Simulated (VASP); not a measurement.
# Si (P6_3/mmc) in VASP: further runs

Si is run at these levels: PBE; tasks: single point, relaxation of cell and atoms.

Program: VASP 6.6.1. These are calculated values, not measurements. Logs are shortened: lines on timing, memory, paths and dates and some standing lists are left out, and cuts for length are marked.

## Step 1: The cell of the first run

It takes space group P6_3/mmc (No. 194, hexagonal). Conventional cell: a = 2.728 Å, b = 2.728 Å, c = 4.457 Å, α = 90.00°, β = 90.00°, γ = 120.00°. Si (site symmetry -6m2) has 12 Si at 2.73 Å within 3.6 Å.

## Step 2: Single point, PBE

INCAR

```
SYSTEM = Si
PREC = Accurate ; ENCUT = 520
EDIFF = 1E-7 ; ISMEAR = 0
SIGMA = 0.1 ; LREAL = .False.
LASPH = .True. ; NELM = 60
ALGO = Normal ; ISIF = 2
LWAVE = .False. ; LCHARG = .False.
GGA = PE ; NBANDS = 11
```

KPOINTS

```
regular mesh
0
Gamma
  12 12 6
  0 0 0
```

POSCAR

```
Si
1.0
    2.7279458956      0.0000000000      0.0000000000
   -1.3639729478      2.3624704457      0.0000000000
    0.0000000000      0.0000000000      4.4569840474
Si
2
Direct
    0.3333333333      0.6666666667      0.2500000000
    0.6666666667      0.3333333333      0.7500000000
```

Potentials or basis: VASP PAW PBE potentials, release 64 (Si).

Run with:

```bash
> cat potpaw_PBE.64/Si/POTCAR > POTCAR
> mpirun -np 1 vasp_std > vasp.out
```

OUTCAR:

```text
SYSTEM = Si
   PREC = Accurate
   ENCUT = 520
   EDIFF = 1E-7
   ISMEAR = 0
   LREAL = .False.
   LASPH = .True.
   NELM = 60
   ISIF = 2
   GGA = PE

 ion  position               nearest neighbor table
   1  0.333  0.667  0.250-   2 2.73   2 2.73   2 2.73   2 2.73   2 2.73   2 2.73
   2  0.667  0.333  0.750-   1 2.73   1 2.73   1 2.73   1 2.73   1 2.73   1 2.73

  LATTYP: Found a hexagonal cell.
 ALAT       =     2.7279458956
 C/A-ratio  =     1.6338242099

  Lattice vectors:

 A1 = (   2.7279458956,   0.0000000000,   0.0000000000)
 A2 = (  -1.3639729478,   2.3624704457,   0.0000000000)
 A3 = (   0.0000000000,   0.0000000000,   4.4569840474)

Analysis of symmetry for initial positions (statically):
=====================================================================
 Subroutine PRICEL returns:
 Original cell was already a primitive cell.

 Routine SETGRP: Setting up the symmetry group for a
 hexagonal supercell.

 Subroutine GETGRP returns: Found 24 space group operations
 (whereof 12 operations were pure point group operations)
 out of a pool of 24 trial point group operations.

The static configuration has the point symmetry D_3d.
 The point group associated with its full space group is D_6h.

Analysis of symmetry for dynamics (positions and initial velocities):
=====================================================================
 Subroutine PRICEL returns:
 Original cell was already a primitive cell.

 Routine SETGRP: Setting up the symmetry group for a
 hexagonal supercell.

 Subroutine GETGRP returns: Found 24 space group operations
 (whereof 12 operations were pure point group operations)
 out of a pool of 24 trial point group operations.

The dynamic configuration has the point symmetry D_3d.
 The point group associated with its full space group is D_6h.

 Subroutine INISYM returns: Found 24 space group operations
 (whereof 12 operations are pure point group operations),
 and found     1 'primitive' translations

----------------------------------------------------------------------------------------

                                     Primitive cell

  volume of cell :      28.7239

  direct lattice vectors                    reciprocal lattice vectors
     2.727945896  0.000000000  0.000000000     0.366576185  0.211642859  0.000000000
    -1.363972948  2.362470446  0.000000000     0.000000000  0.423285718  0.000000000
     0.000000000  0.000000000  4.456984047     0.000000000  0.000000000  0.224366969

  length of vectors
     2.727945896  2.727945896  4.456984047     0.423285718  0.423285718  0.224366969

  position of ions in fractional coordinates (direct lattice)
     0.333333333  0.666666667  0.250000000
     0.666666667  0.333333333  0.750000000

  ion indices of the primitive-cell ions
   primitive index   ion index
                 1           1
                 2           2

----------------------------------------------------------------------------------------

 KPOINTS: regular mesh

Automatic generation of k-mesh.
 Grid dimensions read from file:
 generate k-points for:   12   12    6

 Generating k-lattice:

  Cartesian coordinates                     Fractional coordinates (reciprocal lattice)
     0.030548015  0.017636905  0.000000000     0.083333333  0.000000000  0.000000000
     0.000000000  0.035273810  0.000000000     0.000000000  0.083333333  0.000000000
     0.000000000  0.000000000  0.037394495     0.000000000  0.000000000  0.166666667

  Length of vectors
     0.035273810  0.035273810  0.037394495

  Shift w.r.t. Gamma in fractional coordinates (k-lattice)
     0.000000000  0.000000000  0.000000000

 Subroutine IBZKPT returns following result:
 ===========================================

 Found     76 irreducible k-points:

 Following reciprocal coordinates:
            Coordinates               Weight
  0.000000  0.000000  0.000000      1.000000
  0.083333 -0.000000  0.000000      6.000000
  0.166667 -0.000000  0.000000      6.000000
  0.250000 -0.000000  0.000000      6.000000
  0.333333 -0.000000  0.000000      6.000000
  0.416667  0.000000  0.000000      6.000000
[... 16 lines left out ...]
  0.250000 -0.000000  0.166667     12.000000
  0.333333 -0.000000  0.166667     12.000000
 [... further k-points ...]
   k-points           NKPTS =     76   k-points in BZ     NKDIM =     76   number of bands    NBANDS=     11
   number of dos      NEDOS =    301   number of ions     NIONS =      2
   total plane-waves  NPLWV =  14400
   dimension x,y,z NGX =    20 NGY =   20 NGZ =   36
   dimension x,y,z NGXF=    40 NGYF=   40 NGZF=   72
   ions per type =               2
   NGX,Y,Z   is equivalent  to a cutoff of  12.19, 12.19, 13.43 a.u.
   NGXF,Y,Z  is equivalent  to a cutoff of  24.38, 24.38, 26.86 a.u.
 SYSTEM =  Si
   PREC   = accura    normal or accurate (medium, high low for compatibility)
   ISTART =      0    job   : 0-new  1-cont  2-samecut
   ICHARG =      2    charge: 1-file 2-atom 10-const
   ISPIN  =      1    spin polarized calculation?
   LNONCOLLINEAR =      F non collinear calculations
   LSORBIT =      F    spin-orbit coupling
   LASPH  =      T    aspherical Exc in radial PAW
   ENCUT  =  520.0 eV  38.22 Ry    6.18 a.u.   5.07  5.07  8.29*2*pi/ulx,y,z
   NELM   =     60;   NELMIN=  2; NELMDL= -5     # of ELM steps
   EDIFF  = 0.1E-06   stopping-criterion for ELM
   LREAL  =      F    real-space projection
   EDIFFG = 0.1E-05   stopping-criterion for IOM
   NSW    =      0    number of steps for IOM
   IBRION =     -1    ionic relax: 0-MD 1-quasi-New 2-CG
   NFREE  =      0    steps in history (QN), initial steepest desc. (CG)
   ISIF   =      2    stress and relaxation
   ISYM   =      2    0-nonsym 1-usesym 2-fastsym
   POTIM  = 0.5000    time-step for ionic-motion
   TEBEG  =    0.0;   TEEND  =   0.0 temperature during run
   PSTRESS=    0.0 pullay stress
   NELECT =       8.0000    total number of electrons
   NUPDOWN=      -1.0000    fix difference up-down
   EMIN   =  10.00;   EMAX   =-10.00  energy-range for DOS
   EFERMI =   0.00;   METHOD = LEGACY
   ISMEAR =     0;   SIGMA  =   0.10  broadening in eV -4-tet -1-fermi 0-gaus
   EFERMI_NEDOS =   21; number of points for ismear=-14 and -15
   IALGO  =     38    algorithm
   IMIX   =      4    mixing-type and parameters
     AMIX     =   0.40;   BMIX     =  1.00
     AMIX_MAG =   1.60;   BMIX_MAG =  1.00
  volume/ion in A,a.u.               =      14.36        96.92
  Fermi-wavevector in a.u.,A,eV,Ry     =   1.069113  2.020331 15.551505  1.143003
  Thomas-Fermi vector in A             =   2.204783
   LORBIT       =      0    0 simple, 1 ext, 2 COOP (PROOUT), +10 PAW based schemes
   GGA     = PE    functional components
   LHFCALC =     F    Hartree Fock is set to
   AEXX    =    0.0000 exact exchange contribution
   IVDW    =     0    specifies the selected vdW correction
   LEPSILON=     F    determine dielectric tensor
   LRPA    =     F    only Hartree local field effects (RPA)
 non-spin polarized calculation
 Gauss-broadening in eV      SIGMA  =   0.10
  energy-cutoff  :      520.00
  volume of cell :       28.72
 maximum number of plane-waves:       785
   NGX = 11   NGY = 11   NGZ = 17

 number of electron       8.0000000 magnetization

 Free energy of the ion-electron system (eV)
  ---------------------------------------------------
  ext. energy  EPLUGINS =         0.00000000
  ---------------------------------------------------
  free energy    TOTEN  =        -9.83631395 eV

  energy without entropy =       -9.83233706  energy(sigma->0) =       -9.83432551

 E-fermi :  10.2414     XC(G=0): -11.2259

 val. band max:       10.2204274324   @ k =   0.2500   0.0833   0.5000
 cond. band min:      10.2817457393   @ k =   0.5000  -0.0000   0.0000
 fundamental gap:      0.0613183069
 Fermi energy:        10.2413593452

 k-point     1 :       0.0000    0.0000    0.0000
  band No.  band energies     occupation
      1      -4.2564      2.00000
      2       2.6299      2.00000
      3       3.2661      2.00000
      4      18.4424      0.00000
      5      18.4424      0.00000
      6      19.9112      0.00000
      7      19.9112      0.00000
      8      21.6431      0.00000
      9      21.7928      0.00000
     10      22.8380      0.00000
     11      23.9870      0.00000

 k-point     2 :       0.0833   -0.0000    0.0000
  band No.  band energies     occupation
      1      -4.0758      2.00000
      2       2.8084      2.00000
      3       3.4364      2.00000
      4      16.2341      0.00000
      5      17.3368      0.00000
      6      19.3679      0.00000
      7      21.0480      0.00000
      8      21.3249      0.00000
      9      21.9354      0.00000
     10      22.7606      0.00000
     11      23.1243      0.00000

 k-point     3 :       0.1667   -0.0000    0.0000
  band No.  band energies     occupation
      1      -3.5348      2.00000
      2       3.3420      2.00000
      3       3.9463      2.00000
      4      13.0229      0.00000
      5      15.9878      0.00000
      6      18.1697      0.00000
      7      19.1362      0.00000
      8      19.6084      0.00000
      9      21.0060      0.00000
     10      23.3144      0.00000
     11      23.6508      0.00000

 k-point     4 :       0.2500   -0.0000    0.0000
  band No.  band energies     occupation
      1      -2.6368      2.00000
      2       4.2255      2.00000
      3       4.7931      2.00000
      4       9.9091      2.00000
      5      14.9014      0.00000
      6      16.1602      0.00000
      7      16.9162      0.00000
      8      17.2364      0.00000
      9      20.1438      0.00000
     10      22.6444      0.00000
     11      23.1391      0.00000

 k-point     5 :       0.3333   -0.0000    0.0000
  band No.  band energies     occupation
      1      -1.3877      2.00000
      2       5.4460      2.00000
      3       5.9675      2.00000
      4       7.0457      2.00000
      5      13.5094      0.00000
      6      14.1177      0.00000
      7      14.2255      0.00000
      8      16.4016      0.00000
      9      19.4596      0.00000
     10      21.8204      0.00000
     11      22.9541      0.00000
[... 211 lines left out ...]
 k-point    21 :       0.0833   -0.0000    0.1667
  band No.  band energies     occupation
      1      -3.8727      2.00000
      2       0.9306      2.00000
      3       5.6770      2.00000
      4      16.3941      0.00000
      5      17.5080      0.00000
      6      18.5055      0.00000
      7      19.8415      0.00000
      8      20.8820      0.00000
      9      20.9045      0.00000
     10      22.3636      0.00000
     11      23.4502      0.00000

 k-point    22 :       0.1667   -0.0000    0.1667
  band No.  band energies     occupation
      1      -3.3322      2.00000
      2       1.4601      2.00000
      3       6.1883      2.00000
      4      13.2005      0.00000
      5      16.1622      0.00000
      6      17.5040      0.00000
      7      18.1031      0.00000
      8      19.7564      0.00000
      9      20.0984      0.00000
     10      21.9035      0.00000
     11      23.7012      0.00000

 k-point    23 :       0.2500   -0.0000    0.1667
  band No.  band energies     occupation
      1      -2.4350      2.00000
      2       2.3386      2.00000
      3       7.0328      2.00000
      4      10.0959      1.96039
      5      14.5857      0.00000
      6      15.0772      0.00000
      7      17.2510      0.00000
      8      18.5422      0.00000
      9      19.1117      0.00000
     10      21.0393      0.00000
     11      22.4554      0.00000

 k-point    24 :       0.3333   -0.0000    0.1667
  band No.  band energies     occupation
      1      -1.1870      2.00000
      2       3.5589      2.00000
      3       7.2228      2.00000
      4       8.1974      2.00000
      5      11.8507      0.00000
      6      14.2942      0.00000
      7      16.1070      0.00000
      8      16.5799      0.00000
      9      18.3737      0.00000
     10      21.5967      0.00000
     11      21.6684      0.00000

 [... further k-points ...]
[... 5 lines left out ...]
  --------------------------------------------------------------------------------------
  -------------------------------------------------------------------------------------
  Total        0.0046218      0.0046218      0.0067794      0.0000000      0.0000000     -0.0000000
  in kB        0.2577995      0.2577995      0.3781444      0.0000000      0.0000000     -0.0000000
  external PRESSURE =       0.2979145 kB  Pullay stress =       0.0000000 kB

 VOLUME and BASIS-vectors are now :
 -----------------------------------------------------------------------------
  energy-cutoff  :      520.00
  volume of cell :       28.72
      direct lattice vectors                 reciprocal lattice vectors
     2.727945896  0.000000000  0.000000000     0.366576185  0.211642859  0.000000000
    -1.363972948  2.362470446  0.000000000     0.000000000  0.423285718  0.000000000
     0.000000000  0.000000000  4.456984047     0.000000000  0.000000000  0.224366969

 POSITION                                       TOTAL-FORCE (eV/Angst)
 -----------------------------------------------------------------------------------
     -0.00000      1.57498      1.11425        -0.000000      0.000000      0.000000
      1.36397      0.78749      3.34274         0.000000      0.000000      0.000000
 -----------------------------------------------------------------------------------
    total drift:                               -0.000000      0.000000     -0.000000

  FREE ENERGIE OF THE ION-ELECTRON SYSTEM (eV)
  ---------------------------------------------------
  free  energy   TOTEN  =        -9.8363139547 eV

  energy  without entropy=       -9.8323370606  energy(sigma->0) =       -9.83432551
```

Wall time 7.1 s (1 thread of Intel Xeon 6975P-C (Granite Rapids), shared host); peak memory 0.13 GiB.

What came out:

- Free energy: -9.8363 eV
- Pressure: 0.0 GPa
- Band gap on the k mesh: zero (band 4 reaches 18.54 eV, above the bottom of band 5 at 6.68 eV)

(Part 1 of 3 ends here.)
